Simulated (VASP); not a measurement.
# Cd₅NH₃Te₅: adsorption on a surface

Cd₅NH₃Te₅, slab, 14 atoms in the cell. PBE with D3(BJ); PAW potentials Te, Cd, N, H (PBE set).

Crystal: CdTe, F-43m; Vacuum (Å): 16; k-point spacing in the plane (1/Å): 0.3; Face: (1 1 0); Atomic planes: 5; Dipole correction: yes; Starting cell: bulk cell relaxed first with the same functional; Adsorbate: NH3; Site: bridge; Surface cell: 1, 1; Vacuum around the gas molecule (Å): 13.

## Input

INCAR.step1:
```
SYSTEM = Cd5Te5H3N
PREC = Accurate
ENCUT = 725
EDIFF = 1E-6
ISMEAR = 0
SIGMA = 0.01
LREAL = .False.
LASPH = .True.
ALGO = Normal
NELM = 120
LWAVE = .False.
LCHARG = .False.
GGA = PE
IVDW = 12
IBRION = 2
NSW = 40
EDIFFG = -0.01
ISYM = 0
```

INCAR.step2:
```
SYSTEM = Cd5Te5H3N
PREC = Accurate
ENCUT = 725
EDIFF = 1E-6
ISMEAR = 0
SIGMA = 0.02
LREAL = Auto
LASPH = .True.
ALGO = Normal
NELM = 120
LWAVE = .False.
LCHARG = .False.
GGA = PE
IVDW = 12
KPAR = 4
LVHAR = .True.
LVACPOTAV = .True.
LDIPOL = .True.
IDIPOL = 3
DIPOL = 0.5 0.5 0.5
AMIN = 0.01
```

KPOINTS.step1:
```
Automatic mesh
0
Gamma
  1 1 1
  0 0 0
```

KPOINTS.step2:
```
Automatic mesh
0
Gamma
  5 4 1
  0 0 0
```

POSCAR.step1:
```
H3N
1.0
   14.6200000000      0.0000000000      0.0000000000
    0.0000000000     14.9200000000      0.0000000000
    0.0000000000      0.0000000000     15.2200000000
N H
1 3
Direct
    0.4839261286      0.5000000000      0.4875164258
    0.5482216142      0.5000000000      0.5124835742
    0.4517783858      0.5542895442      0.5124835742
    0.4517783858      0.4457104558      0.5124835742
```

POSCAR.step2:
```
CdTe
1.0
    4.6030839244      0.0000000000      0.0000000000
    0.0000000000      6.5097437146      0.0000000000
    0.0000000000      0.0000000000     25.2061678507
Te Cd
5 5
Direct
    0.7500000000      0.0000000000      0.3173826362
    0.2500000000      0.5000000000      0.4086913181
    0.7500000000      0.0000000000      0.5000000000
    0.2500000000      0.5000000000      0.5913086819
    0.7500000000      0.0000000000      0.6826173638
    0.2500000000      0.2500000000      0.3173826362
    0.7500000000      0.7500000000      0.4086913181
    0.2500000000      0.2500000000      0.5000000000
    0.7500000000      0.7500000000      0.5913086819
    0.2500000000      0.2500000000      0.6826173638
```

POSCAR.step3:
```
Cd5Te5H3N
1.0
    4.6030839244      0.0000000000      0.0000000000
    0.0000000000      6.5097437146      0.0000000000
    0.0000000000      0.0000000000     27.5475353837
Te Cd N H
5 5 1 3
Direct
    0.7500000000      0.0000000000      0.2904071050
    0.2500000000      0.5000000000      0.3739551223
    0.7500000000      0.0000000000      0.4575031396
    0.2500000000      0.5000000000      0.5410511569
    0.7500000000      0.0000000000      0.6245991742
    0.2500000000      0.2500000000      0.2904071050
    0.7500000000      0.7500000000      0.3739551223
    0.2500000000      0.2500000000      0.4575031396
    0.7500000000      0.7500000000      0.5410511569
    0.2500000000      0.2500000000      0.6245991742
    0.5000000000      0.1250000000      0.6957985576
    0.7042109193      0.1250000000      0.7095928950
    0.3978945403      0.2494288616      0.7095928950
    0.3978945403      0.0005711384      0.7095928950
```

Commands (each step's output is kept before the next begins):
```
cat potpaw_PBE.64/N/POTCAR potpaw_PBE.64/H/POTCAR > POTCAR
cp INCAR.step1 INCAR
cp KPOINTS.step1 KPOINTS
cp POSCAR.step1 POSCAR
mpirun -np 4 vasp_gam > vasp.out
cat potpaw_PBE.64/Te/POTCAR potpaw_PBE.64/Cd/POTCAR > POTCAR
rm WAVECAR CHG
cp INCAR.step2 INCAR
cp KPOINTS.step2 KPOINTS
cp POSCAR.step2 POSCAR
mpirun -np 4 vasp_std > vasp.out
cat potpaw_PBE.64/Te/POTCAR potpaw_PBE.64/Cd/POTCAR potpaw_PBE.64/N/POTCAR potpaw_PBE.64/H/POTCAR > POTCAR
rm WAVECAR CHG
cp POSCAR.step3 POSCAR
mpirun -np 4 vasp_std > vasp.out
```

## Result

- Adsorption energy (eV per adsorbate): 1.67
- Height over the top plane (Å): 1.96
- Shortest bond to the surface (Å): 2.42
- Moved sideways (Å): 0.00

Limits: NH3 on the (110) face, one per 1×1 surface cell, energies counted from the clean slab and an NH₃ molecule; the atoms keep their starting positions, so the number serves for convergence, not as the relaxed result.

VASP 6.6.1 took 1425 s on 4 cores (Intel Xeon 6975P-C (Granite Rapids)), a shared host.
